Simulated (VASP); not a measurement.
The system is InSe, space group R3m.

The structure is trigonal, space group R3m (No. 160). The conventional cell has a = 4.000 Å, b = 4.000 Å, c = 25.320 Å, α = 90.00°, β = 90.00°, γ = 120.00°. Nearest to In lie 3 Se at 2.63 Å and 1 In at 2.76 Å. In has 3 Se at 2.63 Å and 1 In at 2.76 Å nearest. Se has 3 In at 2.63 Å nearest. Nearest to Se lie 3 In at 2.63 Å. Farther neighbours and most contacts between anions are not listed.

```xyz
4
Lattice="2.0000 1.1547 8.4400 -2.0000 1.1547 8.4400 0.0000 -2.3094 8.4400" Properties=species:S:1:pos:R:3 pbc="T T T"
In    0.0000    0.0000   22.5306
In    0.0000    0.0000   25.2912
Se    0.0000    0.0000    4.3831
Se    0.0000    0.0000    9.6772
```

Computed with VASP 6.6.1: LDA; plane waves and PAW (In_d_GW, Se_GW). Settings: PAW datasets (In_d_GW, Se_GW), PAW release LDA 64, 4×4×4 k-mesh, ENCUT 300 eV, ISMEAR 0, SIGMA 0.01 eV.

The highest empty bands on the path are converged less tightly, to about 0.1 eV.

The database entry behind the starting cell differs from later determinations by our own check (c about 1.5 % long), so it need not match the best structure at ambient conditions.

What does the calculation give for the electronic bands?

The 38 valence electrons fill 19 bands exactly, which allows a gap. On this path the gap is direct, 0.28 eV, with the valence top at Z and the conduction bottom at Z.

The electronic bands at the labelled points (eV, zero at the valence-band top; v1 is the highest filled band, c1 the lowest empty one):

```csv
point,v4,v3,v2,v1,c1,c2,c3,c4
Γ,-1.26,-1.26,-1.19,-1.19,1.54,1.94,4.24,4.24
0.55 of the way,-2.07,-1.93,-1.83,-1.05,1.73,2.08,3.90,4.19
L,-2.37,-2.30,-2.25,-1.72,1.11,1.87,3.59,3.90
0.45 of the way,-3.20,-2.89,-2.13,-1.61,1.78,2.29,3.37,4.24
B1,-3.68,-2.54,-2.23,-1.83,1.65,2.43,3.29,4.36
jump to B,-3.68,-2.54,-2.23,-1.83,1.65,2.43,3.29,4.36
0.45 of the way,-2.99,-2.62,-2.25,-0.82,2.40,2.59,3.91,4.38
Z,-1.34,-1.11,-1.11,0.00,0.28,1.99,4.17,4.17
0.45 of the way,-1.31,-1.14,-1.14,-0.84,1.02,1.99,4.20,4.20
Γ,-1.26,-1.26,-1.19,-1.19,1.54,1.94,4.24,4.24
0.55 of the way,-2.64,-2.53,-1.83,-1.02,2.14,2.38,3.29,4.51
X,-3.69,-2.58,-2.21,-1.80,1.70,2.34,3.33,4.32
jump to Q,-3.69,-2.58,-2.21,-1.80,1.70,2.34,3.33,4.32
0.55 of the way,-2.83,-2.62,-2.46,-1.63,1.61,2.05,3.54,4.11
F,-2.62,-2.49,-2.04,-1.57,1.11,1.87,3.23,3.55
0.45 of the way,-2.61,-2.48,-2.05,-1.61,1.16,1.83,3.25,3.59
P1,-2.55,-2.46,-2.07,-1.70,1.32,1.71,3.30,3.71
0.45 of the way,-3.06,-2.01,-1.67,-0.69,1.94,2.28,3.88,4.18
Z,-1.34,-1.11,-1.11,0.00,0.28,1.99,4.17,4.17
jump to L,-2.37,-2.30,-2.25,-1.72,1.11,1.87,3.59,3.90
0.45 of the way,-2.38,-2.38,-2.17,-1.77,1.26,1.74,3.49,3.90
P,-2.55,-2.46,-2.07,-1.70,1.32,1.71,3.30,3.71
```

Of the projections kept (In, Se), the largest for each band there; the rest of the weight can lie on other orbitals:

```csv
point,v4,v3,v2,v1,c1,c2,c3,c4
Γ,Se 0.85,Se 0.85,Se 0.83,Se 0.83,Se 0.60,In 0.70,In 0.83,In 0.83
L,Se 0.71,Se 0.79,Se 0.75,Se 0.58,In 0.57,In 0.58,In 0.65,In 0.68
B1,Se 0.72,Se 0.77,Se 0.74,In 0.54,In 0.57,In 0.63,Se 0.52,In 0.54
B,Se 0.72,Se 0.77,Se 0.74,In 0.54,In 0.57,In 0.63,Se 0.52,In 0.54
Z,Se 0.84,Se 0.85,Se 0.85,Se 0.75,In 0.51,In 0.65,In 0.84,In 0.84
Γ,Se 0.85,Se 0.85,Se 0.83,Se 0.83,Se 0.60,In 0.70,In 0.83,In 0.83
```

The run (VASP, SCF and bands, LDA, InSe, 4 atoms, k-mesh 4×4×4, cutoff 300 eV) took 87 s on 8 MPI ranks of Intel Xeon Platinum 8488C (Sapphire Rapids), shared host.

[Lines on the potential files, build, host, timing and source positions are cut from VASP's logs without a mark.]

[Logs are printed without paths, hosts, clocks, repeated set-up lines and the standing remarks that a program may print on its own settings, such as how far it seeks lower states.]

[Hosts, paths, dates, database ids (printed as entryN), source tags and the programs' standing remarks are cut or masked in the printed files.]

[Pressures printed for these runs are not shown converged in the cutoff: they can be off by several GPa and have the wrong sign.]

[In band tables of VASP the shares of atoms and orbitals are scaled to a sum of 1 inside the atoms' spheres.]
